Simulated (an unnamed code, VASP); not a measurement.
# CuF2 (CuF2 monolayer) in two plane-wave programs, part 2 of 3

Wanted: the spread between two codes on one cell, functional and k mesh. The cell is taken from a series of runs on this material, whose earlier steps may have relaxed, scaled, displaced or heated it; both programs get it as it stands.

VASP 6.6.1 and the unnamed code.

So far: Set-up; the unnamed code: single point, LDA, DFT+U.

**3. VASP: single point, LDA, DFT+U**

Level of this step: LDA, DFT+U (Cu d 7.5 eV), spin-polarised from a ferromagnetic start; plane waves and PAW (Cu, F) (VASP).

The same cell, functional (in two slightly different forms), mesh and smearing now go to VASP, with its own data sets and cutoff.

Lines of VASP's logs that name or quote its potential files are left out.

The input, INCAR:

```
SYSTEM = CuF2
PREC = Accurate
ENCUT = 520
EDIFF = 1E-06
NELM = 200
ISMEAR = -1
SIGMA = 0.05
LREAL = .FALSE.
ALGO = Normal
GGA = PW92
NBANDS = 53
ISPIN = 2
MAGMOM = 0.79 0.79 0.79 0.08 0.08 0.08 0.08 0.08 0.08
LDAU = .TRUE.
LDAUTYPE = 2
LDAUL = 2 -1
LDAUU = 7.5 0
LDAUJ = 0 0
LDAUPRINT = 1
LASPH = .TRUE.
LMAXMIX = 4
LORBIT = 11
LWAVE = .FALSE.
LCHARG = .FALSE.
ISIF = 2
GGA_COMPAT = .FALSE.
KPAR = 2
```

The input, POSCAR:

```
CuF2
1.0
    3.7327980000      0.0000000000      0.0000000000
    0.0000000000     11.1983940000      0.0000000000
    0.0000000000      0.0000000000     15.0000000000
Cu F
3 6
Direct
    0.0000000000      0.0000000000      0.5000000000
    0.0000000000      0.3333333333      0.5000000000
    0.0000000000      0.6666666667      0.5000000000
    0.5000000000      0.0000000000      0.5000000000
    0.5000000000      0.3333333333      0.5000000000
    0.5000000000      0.6666666667      0.5000000000
    0.0000000000      0.1666666667      0.5000000000
    0.0000000000      0.5000000000      0.5000000000
    0.0000000000      0.8333333333      0.5000000000
```

The input, KPOINTS:

```
Automatic mesh
0
Gamma
9 3 1
0 0 0
```

PAW data sets: Cu and F (LDA family, release 64).

Started as:

```
$ mpirun -np 2 vasp_std
```

Numbers of over 12 decimals in the logs are rounded to 6 here.

What it wrote:

```text
[banner, memory and clock lines left out]
running    2 mpi-ranks, on    1 nodes
 distrk:  each k-point on    1 cores,    2 groups
 distr:  one band on    1 cores,    1 groups

 POSCAR found type information on POSCAR CuF
 POSCAR found :  2 types and       9 ions
|                                                                             |
|               ----> ADVICE to this user running VASP <----                  |
|                                                                             |
|     You enforced a specific xc type in the INCAR file but a different       |
|     [... a line on the potential file left out ...]
|     I HOPE YOU KNOW WHAT YOU ARE DOING!                                     |
|                                                                             |

 LDA part: xc-table for (Slater(with rela. corr.)+PW92), standard interpolation
 POSCAR, INCAR and KPOINTS ok, starting setup
 FFT: planning ... GRIDC
 FFT: planning ... GRID_SOFT
 FFT: planning ... GRID
 WAVECAR not read
 entering main loop
       N       E                     dE             d eps       ncg     rms          rms(c)
DAV:   1     0.831834164310E+03    0.83183E+03   -0.28431E+04  2120   0.115E+03
DAV:   2     0.134374948737E+03   -0.69746E+03   -0.63201E+03  2631   0.306E+02
DAV:   3    -0.293853721241E+02   -0.16376E+03   -0.16085E+03  2782   0.177E+02
DAV:   4    -0.379514409365E+02   -0.85661E+01   -0.85497E+01  2836   0.570E+01
DAV:   5    -0.380830688128E+02   -0.13163E+00   -0.13153E+00  2861   0.687E+00    0.165E+01
DAV:   6    -0.340054449732E+02    0.40776E+01   -0.36231E+01  3451   0.103E+02    0.620E+00
DAV:   7    -0.346400292963E+02   -0.63458E+00   -0.75704E+00  3125   0.191E+01    0.416E+00
DAV:   8    -0.346472629122E+02   -0.72336E-02   -0.45456E-01  3172   0.703E+00    0.237E+00
DAV:   9    -0.346297949616E+02    0.17468E-01   -0.22620E-01  3163   0.120E+01    0.948E-01
DAV:  10    -0.346557692289E+02   -0.25974E-01   -0.89616E-02  3188   0.283E+00    0.325E-01
DAV:  11    -0.346608254472E+02   -0.50562E-02   -0.11207E-02  2913   0.180E+00    0.194E-01
DAV:  12    -0.346623133977E+02   -0.14880E-02   -0.14654E-03  2959   0.634E-01    0.102E-01
DAV:  13    -0.346644490006E+02   -0.21356E-02   -0.10985E-03  2787   0.527E-01    0.582E-02
DAV:  14    -0.346654070228E+02   -0.95802E-03   -0.34635E-04  3006   0.201E-01    0.340E-02
[...]
DAV:  19    -0.346681846780E+02   -0.35127E-03   -0.31960E-05  2646   0.296E-02    0.833E-03
DAV:  20    -0.346683283943E+02   -0.14372E-03   -0.64682E-06  2222   0.212E-02    0.338E-03
DAV:  21    -0.346684120133E+02   -0.83619E-04   -0.38853E-06  2169   0.115E-02    0.304E-03
DAV:  22    -0.346684603117E+02   -0.48298E-04   -0.20098E-06  1764   0.856E-03    0.114E-03
DAV:  23    -0.346684710967E+02   -0.10785E-04   -0.38705E-07  1695   0.374E-03    0.744E-04
DAV:  24    -0.346684729455E+02   -0.18488E-05   -0.11192E-07  1692   0.352E-03    0.488E-04
DAV:  25    -0.346684753462E+02   -0.24007E-05   -0.10181E-07  1506   0.285E-03    0.341E-04
DAV:  26    -0.346684758724E+02   -0.52616E-06   -0.41451E-08  1682   0.165E-03
   1 F= -.34668476E+02 E0= -.34668476E+02  d E =-.596896E-09  mag=     3.0000
```

From OUTCAR (step 3):

```text
ion  position               nearest neighbor table
   1  0.000  0.000  0.500-   4 1.87   4 1.87   9 1.87   7 1.87
   2  0.000  0.333  0.500-   7 1.87   5 1.87   5 1.87   8 1.87
   3  0.000  0.667  0.500-   9 1.87   6 1.87   6 1.87   8 1.87
   4  0.500  0.000  0.500-   1 1.87   1 1.87
   5  0.500  0.333  0.500-   2 1.87   2 1.87
   6  0.500  0.667  0.500-   3 1.87   3 1.87
   7  0.000  0.167  0.500-   2 1.87   1 1.87
   8  0.000  0.500  0.500-   2 1.87   3 1.87
   9  0.000  0.833  0.500-   3 1.87   1 1.87

  LATTYP: Found a simple orthorhombic cell.
 ALAT       =     3.7327980000
 B/A-ratio  =     3.0000000000
 C/A-ratio  =     4.0184333575

 Subroutine GETGRP returns: Found  8 space group operations
 (whereof  8 operations were pure point group operations)

The static configuration has the point symmetry D_2h.

 Found     10 irreducible k-points:

   k-points           NKPTS =     10   k-points in BZ     NKDIM =     10   number of bands    NBANDS=     53

   dimension x,y,z NGX =    28 NGY =   84 NGZ =  112
   dimension x,y,z NGXF=    56 NGYF=  168 NGZF=  224

   ENCUT  =  520.0 eV  38.22 Ry    6.18 a.u.   6.94 20.82 27.89*2*pi/ulx,y,z

   NELECT =      75.0000    total number of electrons

 k-points in reciprocal lattice and weights: Automatic mesh
   0.00000000  0.00000000  0.00000000       0.037
   0.11111111  0.00000000  0.00000000       0.074
   0.22222222  0.00000000  0.00000000       0.074
   0.33333333  0.00000000  0.00000000       0.074
   0.44444444  0.00000000  0.00000000       0.074
   0.00000000  0.33333333  0.00000000       0.074
   0.11111111  0.33333333  0.00000000       0.148
   0.22222222  0.33333333  0.00000000       0.148
   0.33333333  0.33333333  0.00000000       0.148
   0.44444444  0.33333333  0.00000000       0.148

atom =   1  type =  1  l = 2

 onsite density matrix

spin component  1

  0.9922 -0.0000 -0.0000  0.0000  0.0000
 -0.0000  0.9840 -0.0000  0.0000 -0.0000
 -0.0000 -0.0000  0.9758  0.0000  0.0000
  0.0000  0.0000  0.0000  0.9840 -0.0000
  0.0000 -0.0000  0.0000 -0.0000  1.0468

spin component  2

  0.9916  0.0000  0.0000 -0.0000 -0.0000
  0.0000  0.9832  0.0000 -0.0000  0.0000
  0.0000  0.0000  0.9723 -0.0000 -0.0000
 -0.0000 -0.0000 -0.0000  0.9832 -0.0000
 -0.0000  0.0000 -0.0000 -0.0000  0.2068

 occupancies and eigenvectors

  o =  0.2068  v =  0.0000  0.0000  0.0000  0.0000  0.0000  0.0000 -0.0000  0.0000  0.0000  1.0000      0.0000  0.0000  0.0000  0.0000  0.0000  0.0000  0.0000  0.0000  0.0000  0.0000
  o =  0.9723  v =  0.0000  0.0000  0.0000  0.0000  0.0000  0.0000 -0.0000 -1.0000 -0.0000  0.0000      0.0000  0.0000  0.0000  0.0000  0.0000  0.0000  0.0000  0.0000  0.0000  0.0000
  o =  0.9758  v =  0.0000 -0.0000  1.0000 -0.0000 -0.0000  0.0000  0.0000  0.0000  0.0000  0.0000      0.0000  0.0000  0.0000  0.0000  0.0000  0.0000  0.0000  0.0000  0.0000  0.0000
  o =  0.9832  v =  0.0000  0.0000  0.0000  0.0000  0.0000  0.0000  0.0000  0.0000 -1.0000  0.0000      0.0000  0.0000  0.0000  0.0000  0.0000  0.0000  0.0000  0.0000  0.0000  0.0000
  o =  0.9832  v =  0.0000  0.0000  0.0000  0.0000  0.0000  0.0000 -1.0000  0.0000 -0.0000 -0.0000      0.0000  0.0000  0.0000  0.0000  0.0000  0.0000  0.0000  0.0000  0.0000  0.0000
  o =  0.9840  v =  0.0000 -1.0000 -0.0000  0.0000  0.0000  0.0000  0.0000  0.0000  0.0000  0.0000      0.0000  0.0000  0.0000  0.0000  0.0000  0.0000  0.0000  0.0000  0.0000  0.0000
  o =  0.9840  v =  0.0000 -0.0000 -0.0000 -1.0000  0.0000  0.0000  0.0000  0.0000  0.0000  0.0000      0.0000  0.0000  0.0000  0.0000  0.0000  0.0000  0.0000  0.0000  0.0000  0.0000
  o =  0.9916  v =  0.0000  0.0000  0.0000  0.0000  0.0000  1.0000  0.0000  0.0000  0.0000  0.0000      0.0000  0.0000  0.0000  0.0000  0.0000  0.0000  0.0000  0.0000  0.0000  0.0000
  o =  0.9922  v =  1.0000  0.0000  0.0000  0.0000  0.0000  0.0000  0.0000  0.0000  0.0000  0.0000      0.0000  0.0000  0.0000  0.0000  0.0000  0.0000  0.0000  0.0000  0.0000  0.0000
  o =  1.0468  v =  0.0000 -0.0000 -0.0000 -0.0000 -1.0000  0.0000  0.0000  0.0000  0.0000  0.0000      0.0000  0.0000  0.0000  0.0000  0.0000  0.0000  0.0000  0.0000  0.0000  0.0000

atom =   2  type =  1  l = 2

 onsite density matrix

spin component  1

  0.9922  0.0000  0.0000 -0.0000 -0.0000
  0.0000  0.9840 -0.0000 -0.0000  0.0000
  0.0000 -0.0000  0.9758 -0.0000  0.0000
 -0.0000 -0.0000 -0.0000  0.9840  0.0000
 -0.0000  0.0000  0.0000  0.0000  1.0468

spin component  2

  0.9916 -0.0000 -0.0000  0.0000 -0.0000
 -0.0000  0.9832  0.0000 -0.0000 -0.0000
 -0.0000  0.0000  0.9723  0.0000 -0.0000
  0.0000 -0.0000  0.0000  0.9832 -0.0000
 -0.0000 -0.0000 -0.0000 -0.0000  0.2068

 occupancies and eigenvectors

  o =  0.2068  v =  0.0000  0.0000  0.0000  0.0000  0.0000  0.0000 -0.0000 -0.0000 -0.0000 -1.0000      0.0000  0.0000  0.0000  0.0000  0.0000  0.0000  0.0000  0.0000  0.0000  0.0000
[...]
o =  0.9832  v =  0.0000  0.0000  0.0000  0.0000  0.0000  0.0000  1.0000 -0.0000  0.0000 -0.0000      0.0000  0.0000  0.0000  0.0000  0.0000  0.0000  0.0000  0.0000  0.0000  0.0000
  o =  0.9840  v =  0.0000  1.0000  0.0000  0.0000 -0.0000  0.0000  0.0000  0.0000  0.0000  0.0000      0.0000  0.0000  0.0000  0.0000  0.0000  0.0000  0.0000  0.0000  0.0000  0.0000
  o =  0.9840  v =  0.0000 -0.0000 -0.0000  1.0000  0.0000  0.0000  0.0000  0.0000  0.0000  0.0000      0.0000  0.0000  0.0000  0.0000  0.0000  0.0000  0.0000  0.0000  0.0000  0.0000
  o =  0.9916  v =  0.0000  0.0000  0.0000  0.0000  0.0000  1.0000  0.0000  0.0000  0.0000  0.0000      0.0000  0.0000  0.0000  0.0000  0.0000  0.0000  0.0000  0.0000  0.0000  0.0000
  o =  0.9922  v =  1.0000  0.0000  0.0000  0.0000  0.0000  0.0000  0.0000  0.0000  0.0000  0.0000      0.0000  0.0000  0.0000  0.0000  0.0000  0.0000  0.0000  0.0000  0.0000  0.0000
  o =  1.0468  v =  0.0000 -0.0000 -0.0000  0.0000 -1.0000  0.0000  0.0000  0.0000  0.0000  0.0000      0.0000  0.0000  0.0000  0.0000  0.0000  0.0000  0.0000  0.0000  0.0000  0.0000

 average (electrostatic) potential at core
       1 -76.9633       2 -76.9633       3 -76.9633       4 -83.0031       5 -83.0031
       6 -83.0031       7 -83.0031       8 -83.0031       9 -83.0031

 E-fermi :  -5.2874

 spin component 1
 k-point     1 :       0.0000    0.0000    0.0000
  band No.  band energies     occupation
    ...
     35      -7.5942      1.00000
     36      -7.4827      1.00000
     37      -7.4826      1.00000
     38      -7.4003      1.00000
     39      -7.4003      1.00000
     40      -1.4819      0.00000
     41       0.1581      0.00000
     42       0.1581      0.00000
     43       0.6116      0.00000
     44       1.3060      0.00000
    ...

 k-point     2 :       0.1111    0.0000    0.0000
  band No.  band energies     occupation
    ...
     35      -7.5888      1.00000
     36      -7.5470      1.00000
     37      -7.4701      1.00000
     38      -7.2812      1.00000
     39      -7.2812      1.00000
     40      -1.2637      0.00000
     41       0.3018      0.00000
     42       0.3018      0.00000
     43       0.7092      0.00000
     44       1.4437      0.00000
    ...

 k-point     3 :       0.2222    0.0000    0.0000
  band No.  band energies     occupation
    ...
     35      -7.5735      1.00000
     36      -7.5735      1.00000
     37      -7.4378      1.00000
     38      -7.0161      1.00000
     39      -7.0161      1.00000
     40      -0.6692      0.00000
     41       0.7274      0.00000
     42       0.7274      0.00000
     43       0.9929      0.00000
     44       1.6904      0.00000
    ...

 k-point     4 :       0.3333    0.0000    0.0000
  band No.  band energies     occupation
    ...
     35      -7.4003      1.00000
     36      -7.2408      1.00000
     37      -7.2408      1.00000
     38      -6.7548      1.00000
     39      -6.7548      1.00000
     40       0.1581      0.00000
     41       1.3976      0.00000
     42       1.3976      0.00000
     43       1.4255      0.00000
     44       1.9400      0.00000
    ...

 k-point     5 :       0.4444    0.0000    0.0000
  band No.  band energies     occupation
    ...
     35      -7.3754      1.00000
     36      -6.9346      1.00000
     37      -6.9346      1.00000
     38      -6.6159      1.00000
     39      -6.6159      1.00000
     40       0.9734      0.00000
     41       1.8683      0.00000
     42       2.1262      0.00000
     43       2.1262      0.00000
     44       2.1391      0.00000
    ...

 k-point     6 :       0.0000    0.3333    0.0000
  band No.  band energies     occupation
    ...
     35      -7.5470      1.00000
     36      -7.5402      1.00000
     37      -7.4701      1.00000
     38      -7.4378      1.00000
     39      -7.3754      1.00000
     40      -1.2637      0.00000
     41      -0.6692      0.00000
     42       0.7092      0.00000
     43       0.9734      0.00000
     44       0.9929      0.00000
    ...

  Total       -7.8930254     -7.8930478     -0.2587513     -0.0000000      0.0000000      0.0000000
  in kB      -20.1684532    -20.1685105     -0.6611678     -0.0000000      0.0000000      0.0000000
  external PRESSURE =     -13.6660438 kB  Pullay stress =       0.0000000 kB

  energy-cutoff  :      520.00
  volume of cell :      627.02
      direct lattice vectors                 reciprocal lattice vectors
     3.732798000  0.000000000  0.000000000     0.267895557  0.000000000  0.000000000
     0.000000000 11.198394000  0.000000000     0.000000000  0.089298519  0.000000000
     0.000000000  0.000000000 15.000000000     0.000000000  0.000000000  0.066666667

 POSITION                                       TOTAL-FORCE (eV/Angst)
 -----------------------------------------------------------------------------------
      0.00000      0.00000      7.50000        -0.000000      0.000000      0.000000
      0.00000      3.73280      7.50000         0.000000      0.000000      0.000000
      0.00000      7.46560      7.50000         0.000000      0.000000      0.000000
      1.86640      0.00000      7.50000         0.000000      0.000000      0.000000
      1.86640      3.73280      7.50000         0.000000      0.000000     -0.000000
      1.86640      7.46560      7.50000         0.000000     -0.000000      0.000000
      0.00000      1.86640      7.50000        -0.000000     -0.000000      0.000000
      0.00000      5.59920      7.50000        -0.000000      0.000000     -0.000000
      0.00000      9.33199      7.50000        -0.000000      0.000000     -0.000000
 -----------------------------------------------------------------------------------
    total drift:                               -0.000000      0.000000      0.000000

  FREE ENERGIE OF THE ION-ELECTRON SYSTEM (eV)
  ---------------------------------------------------
  free  energy   TOTEN  =       -34.6684758724 eV

  energy  without entropy=      -34.6684758718  energy(sigma->0) =      -34.66847587

 total charge
# of ion       s       p       d       tot
------------------------------------------
    1        0.324   0.370   9.099   9.792
    2        0.324   0.370   9.099   9.792
    3        0.324   0.370   9.099   9.792
    4        1.719   4.356   0.000   6.075
    5        1.719   4.356   0.000   6.075
    6        1.719   4.356   0.000   6.075
    7        1.719   4.356   0.000   6.075
    8        1.719   4.356   0.000   6.075
    9        1.719   4.356   0.000   6.075
--------------------------------------------------
tot         11.286  27.243  27.296  65.824

 magnetization (x)
# of ion       s       p       d       tot
------------------------------------------
    1        0.009   0.009   0.845   0.863
    2        0.009   0.009   0.845   0.863
    3        0.009   0.009   0.845   0.863
    4        0.005   0.064   0.000   0.069
    5        0.005   0.064   0.000   0.069
    6        0.005   0.064   0.000   0.069
    7        0.005   0.064   0.000   0.069
    8        0.005   0.064   0.000   0.069
    9        0.005   0.064   0.000   0.069
--------------------------------------------------
tot          0.058   0.413   2.535   3.006

[... 6 further parts left out ...]
```

The magnetic state follows from one typed start and may not be the lowest.

**4. Side by side**

Known differences besides the potentials themselves: VASP starts from the moments at which the unnamed code ended; U acts on the PAW sphere in VASP and on atomic orbitals in the unnamed code, so only states and trends compare; the data sets differ in valence electrons: 99 a cell in the unnamed code, 75 in VASP; the data sets hold 99 valence electrons in the unnamed code (default PAW (the set named soft_2) files) and 75 in VASP; the cutoff is 420 eV in the unnamed code and 520 eV in VASP; VASP's log shows a relativistic correction to its local exchange, the unnamed code's none; site moments are counted in spheres of each program's own size. Total energies have different zeros and are not compared.

Compared:

| quantity | unnamed code | VASP | difference |
| --- | --- | --- | --- |
| total moment (μB) | 3.00 | 3.00 | 0.00 |
| moment on Cu1 (μB) | 0.79 | 0.86 | -0.07 |
| moment on Cu2 (μB) | 0.79 | 0.86 | -0.07 |
| moment on Cu3 (μB) | 0.79 | 0.86 | -0.07 |
| moment on F4 (μB) | 0.09 | 0.07 | +0.02 |
| moment on F5 (μB) | 0.09 | 0.07 | +0.02 |
| moment on F6 (μB) | 0.09 | 0.07 | +0.02 |
| moment on F7 (μB) | 0.09 | 0.07 | +0.02 |
| moment on F8 (μB) | 0.09 | 0.07 | +0.02 |

(Part 2 of 3 ends here.)

[Lines on the potential files, build, host, timing and source positions are cut from VASP's logs without a mark.]

[Logs are printed without paths, hosts, clocks, repeated set-up lines and the standing remarks that a program may print on its own settings, such as how far it seeks lower states.]

[Hosts, paths, dates, database ids (printed as entryN), source tags and the programs' standing remarks are cut or masked in the printed files.]
